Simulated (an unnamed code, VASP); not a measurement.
# P (P monolayer (from Cmce)) in two plane-wave programs, part 2 of 2

Wanted: the spread between two codes on one cell, functional and k mesh. Of the first pair: The structure shown is the start of the unnamed-code relaxation below; VASP solves that cell, so the two are compared at the walk's first step.

VASP 6.6.1 and the unnamed code.

So far: Set-up; the unnamed code: relaxation, LDA; VASP: single point, LDA, start cell, pair 1.

## 3. VASP: single point, LDA, start cell, pair 1 (continued)

Level of this step: LDA; plane waves and PAW (P) (VASP).

Numbers of over 12 decimals in the logs are rounded to 6 here.

From OUTCAR (step 3):

```text
ion  position               nearest neighbor table
   1  0.000  0.000  0.504-   3 2.22   3 2.22   2 2.24
   2  0.000  0.161  0.428-   4 2.22   4 2.22   1 2.24
   3  0.500  0.661  0.504-   1 2.22   1 2.22   4 2.24
   4  0.500  0.500  0.428-   2 2.22   2 2.22   3 2.24

  LATTYP: Found a simple orthorhombic cell.
 ALAT       =     3.3164000000
 B/A-ratio  =     1.3204981305
 C/A-ratio  =     8.4614434326

 Subroutine GETGRP returns: Found  8 space group operations
 (whereof  2 operations were pure point group operations)

The static configuration has the point symmetry C_1h.
 The point group associated with its full space group is D_2h.

 Found     30 irreducible k-points:

   k-points           NKPTS =     30   k-points in BZ     NKDIM =     30   number of bands    NBANDS=     16

   dimension x,y,z NGX =    24 NGY =   30 NGZ =  192
   dimension x,y,z NGXF=    48 NGYF=   60 NGZF=  384

   ENCUT  =  400.0 eV  29.40 Ry    5.42 a.u.   5.41  7.14 45.76*2*pi/ulx,y,z

   NELECT =      20.0000    total number of electrons

 k-points in reciprocal lattice and weights: Automatic mesh
   0.00000000  0.00000000  0.00000000       0.013
   0.10000000  0.00000000  0.00000000       0.025
   0.20000000  0.00000000  0.00000000       0.025
   0.30000000  0.00000000  0.00000000       0.025
   0.40000000  0.00000000  0.00000000       0.025
   0.50000000  0.00000000  0.00000000       0.013
   0.00000000  0.12500000  0.00000000       0.025
   0.10000000  0.12500000  0.00000000       0.050
   0.20000000  0.12500000  0.00000000       0.050
[...]
0.40000000  0.50000000  0.00000000       0.025
   0.50000000  0.50000000  0.00000000       0.013

 dipolmoment           0.000000      0.000000      0.000005 electrons x Angstroem

 average (electrostatic) potential at core
       1 -93.0384       2 -93.0384       3 -93.0384       4 -93.0384

 E-fermi :  -2.6612

 k-point     1 :       0.0000    0.0000    0.0000
  band No.  band energies     occupation
    ...
      6      -7.4501      2.00000
      7      -6.5735      2.00000
      8      -4.9387      2.00000
      9      -4.8419      2.00000
     10      -2.9709      2.00000
     11      -2.3600      0.00000
     12      -1.6010      0.00000
     13      -0.4201      0.00000
     14       0.4306      0.00000
     15       1.4334      0.00000
    ...

 k-point     2 :       0.1000    0.0000    0.0000
  band No.  band energies     occupation
    ...
      6      -7.6205      2.00000
      7      -7.1557      2.00000
      8      -5.4014      2.00000
      9      -4.8750      2.00000
     10      -2.9974      2.00000
     11      -2.2456      0.00000
     12      -0.6752      0.00000
     13      -0.2230      0.00000
     14       0.4371      0.00000
     15       1.5542      0.00000
    ...

 k-point     3 :       0.2000    0.0000    0.0000
  band No.  band energies     occupation
    ...
      6      -7.9978      2.00000
      7      -7.3192      2.00000
      8      -5.8877      2.00000
      9      -4.7426      2.00000
     10      -3.2469      2.00000
     11      -1.9067      0.00000
     12      -1.3539      0.00000
     13       0.7818      0.00000
     14       1.2219      0.00000
     15       1.3155      0.00000
    ...

  Total       -1.7238825     -1.0306973     -0.9071415     -0.0000000     -0.0000000      0.0000000
  in kB       -6.7769654     -4.0519004     -3.5661749     -0.0000000     -0.0000000      0.0000000
  external PRESSURE =      -4.7983469 kB  Pullay stress =       0.0000000 kB

  energy-cutoff  :      400.00
  volume of cell :      407.55
      direct lattice vectors                 reciprocal lattice vectors
     3.316400000  0.000000000  0.000000000     0.301531781  0.000000000  0.000000000
     0.000000000  4.379300000  0.000000000     0.000000000  0.228346996  0.000000000
     0.000000000  0.000000000 28.061531000     0.000000000  0.000000000  0.035635974

 POSITION                                       TOTAL-FORCE (eV/Angst)
 -----------------------------------------------------------------------------------
      0.00000      0.00000     14.13077         0.000000     -0.142302     -0.210831
      0.00000      0.70664     12.00000         0.000000      0.142302      0.210831
      1.65820      2.89629     14.13077        -0.000000      0.142302     -0.210831
      1.65820      2.18965     12.00000         0.000000     -0.142302      0.210831
 -----------------------------------------------------------------------------------
    total drift:                               -0.000000      0.000002      0.000027

  FREE ENERGIE OF THE ION-ELECTRON SYSTEM (eV)
  ---------------------------------------------------
  free  energy   TOTEN  =       -23.7399988030 eV

  energy  without entropy=      -23.7399987982  energy(sigma->0) =      -23.73999880

 vacuum level on the upper side and lower side of the slab         2.072         2.072

 total charge
# of ion       s       p       d       tot
------------------------------------------
    1        1.084   1.383   0.000   2.468
    2        1.084   1.383   0.000   2.468
    3        1.084   1.383   0.000   2.468
    4        1.084   1.383   0.000   2.468
--------------------------------------------------
tot          4.338   5.532   0.000   9.870

[... 3 further parts left out ...]
```

## 4. Differences

Known differences besides the potentials themselves: the unnamed code cuts the interaction across the vacuum, VASP repeats the sheet with a dipole correction (LDIPOL); the cutoff is 420 eV in the unnamed code and 400 eV in VASP; VASP's log shows a relativistic correction to its local exchange, the unnamed code's none. Total energies have different zeros and are not compared.

Forces (eV/Å; atoms numbered as in POSCAR):

```
atom        unnamed x, y, z           VASP x, y, z
  P1  0.000, -0.105, -0.175  0.000, -0.142, -0.211
  P2    0.000, 0.105, 0.175    0.000, 0.142, 0.211
  P3   0.000, 0.105, -0.175   0.000, 0.142, -0.211
  P4   0.000, -0.105, 0.175   0.000, -0.142, 0.211
```

The forces differ by 30 meV/Å r.m.s., which is 20.3 % of the r.m.s. force of 0.147 eV/Å (both taken over all components). Where the cell holds vacuum, a pressure given here is an average over it and none of the material.

## 5. The unnamed code: relaxation, LDA

This run makes the geometry at which the two programs are then compared.

The structure compared here is the end of the unnamed-code relaxation.

This is the run of step 2 again, met here at its other cell.

## 6. VASP: single point, LDA, relaxed cell, pair 2

The same cell, functional (in two slightly different forms), mesh and smearing now go to VASP, with its own data sets.

Contents of INCAR:

```
SYSTEM = P
PREC = Accurate
ENCUT = 400
EDIFF = 1E-06
NELM = 120
ISMEAR = -1
SIGMA = 0.02
LREAL = .FALSE.
ALGO = Normal
GGA = PW92
NBANDS = 16
LORBIT = 11
LWAVE = .FALSE.
LCHARG = .FALSE.
ISIF = 2
LDIPOL = .TRUE.
IDIPOL = 3
DIPOL = 0.5 0.5 0.466
LVHAR = .TRUE.
LASPH = .TRUE.
GGA_COMPAT = .FALSE.
EFERMI = MIDGAP
NELMDL = -8
```

Contents of POSCAR:

```
P
1.0
    3.2734419452      0.0000000000      0.0000000000
    0.0000000000      4.3537609737      0.0000000000
    0.0000000000      0.0000000000     28.0615310731
P
4
Direct
    0.0000000000      0.0000776014      0.5032454935
    0.0000000000      0.1612823986      0.4279498833
    0.5000000000      0.6612823986      0.5032454935
    0.5000000000      0.5000776014      0.4279498833
```

Contents of KPOINTS:

```
Automatic mesh
0
Gamma
10 8 1
0 0 0
```

PAW data sets: P (LDA family, release 64).

On the command line:

```bash
> mpirun -np 1 vasp_std
```

Log:

```text
[banner, memory and clock lines left out]
running    1 mpi-ranks, on    1 nodes
[...]
[... a notice as in an earlier step ...]

 LDA part: xc-table for (Slater(with rela. corr.)+PW92), standard interpolation
 POSCAR, INCAR and KPOINTS ok, starting setup
[...]
entering main loop
       N       E                     dE             d eps       ncg     rms          rms(c)
DAV:   1     0.132588892984E+03    0.13259E+03   -0.53450E+03   968   0.690E+02
DAV:   2    -0.734344260513E+01   -0.13993E+03   -0.13280E+03  1568   0.147E+02
DAV:   3    -0.237396627821E+02   -0.16396E+02   -0.16339E+02  1352   0.615E+01
DAV:   4    -0.240776463699E+02   -0.33798E+00   -0.33703E+00  1360   0.114E+01
[...]
DAV:  24    -0.237600249588E+02   -0.27046E-05   -0.62649E-08   992   0.104E-03    0.332E-04
DAV:  25    -0.237600267423E+02   -0.17835E-05   -0.44357E-08   904   0.679E-04    0.276E-04
DAV:  26    -0.237600270247E+02   -0.28239E-06   -0.30021E-09   792   0.251E-04
   1 F= -.23760027E+02 E0= -.23760027E+02  d E =-.133126E-07
```

From OUTCAR (step 6):

```text
  Total       -0.1702772     -0.1342206     -0.1652337     -0.0000000      0.0000000      0.0000000
  in kB       -0.6821604     -0.5377114     -0.6619554     -0.0000000      0.0000000      0.0000000
  external PRESSURE =      -0.6272757 kB  Pullay stress =       0.0000000 kB

 POSITION                                       TOTAL-FORCE (eV/Angst)
 -----------------------------------------------------------------------------------
      0.00000      0.00034     14.12184         0.000000     -0.043599     -0.036771
      0.00000      0.70219     12.00893        -0.000000      0.043599      0.036771
      1.63672      2.87907     14.12184        -0.000000      0.043599     -0.036771
      1.63672      2.17722     12.00893        -0.000000     -0.043599      0.036771
 -----------------------------------------------------------------------------------
    total drift:                               -0.000000      0.000001     -0.000019

  FREE ENERGIE OF THE ION-ELECTRON SYSTEM (eV)
  ---------------------------------------------------
  free  energy   TOTEN  =       -23.7600270247 eV

  energy  without entropy=      -23.7600270114  energy(sigma->0) =      -23.76002702

[... 1 part as in an earlier step ...]

[... 2 further parts left out ...]
[key lines of the parts left out:]
E-fermi :  -2.6207
```

## 7. Comparison

Compared:

```
              quantity  unnamed  VASP  difference
gap on the k mesh (eV)   0.564  0.577      -0.013
```

Forces (eV/Å; atoms numbered as in POSCAR):

```
atom        unnamed x, y, z           VASP x, y, z
  P1   0.000, -0.004, 0.001  0.000, -0.044, -0.037
  P2   0.000, 0.004, -0.001    0.000, 0.044, 0.037
  P3    0.000, 0.004, 0.001   0.000, 0.044, -0.037
  P4  0.000, -0.004, -0.001   0.000, -0.044, 0.037
```

The forces differ by 32 meV/Å r.m.s., where the r.m.s. force is 0.002 eV/Å in the unnamed code and 0.033 eV/Å in VASP: the atoms lie near their places of rest in the unnamed code, so a percentage would say little (all taken over all components). A gap on the mesh is an upper bound, since the band edges may lie between its points. Where the cell holds vacuum, a pressure given here is an average over it and none of the material.

## 8. Results

```yaml
r_m_s_force_difference_single_point_lda_start_cell_pair_1: 30 meV/Å
r_m_s_force_difference_single_point_lda_relaxed_cell_pair_2: 32 meV/Å
```

What this shows: The r.m.s. force difference is 32 meV/Å (single point, LDA, relaxed cell, pair 2), beyond the 12 meV/Å picked in this series as the mark of a large difference. What causes the difference of the single point, LDA, start cell, pair 1 pair stays open here. What causes the difference of the single point, LDA, relaxed cell, pair 2 pair stays open here. How closely two codes agree says nothing of how well the functional describes the real material.

[Lines on the potential files, build, host, timing and source positions are cut from VASP's logs without a mark.]

[Logs are printed without paths, hosts, clocks, repeated set-up lines and the standing remarks that a program may print on its own settings, such as how far it seeks lower states.]

[Hosts, paths, dates, database ids (printed as entryN), source tags and the programs' standing remarks are cut or masked in the printed files.]

[VASP runs that did not converge can be left out without a line of their own.]
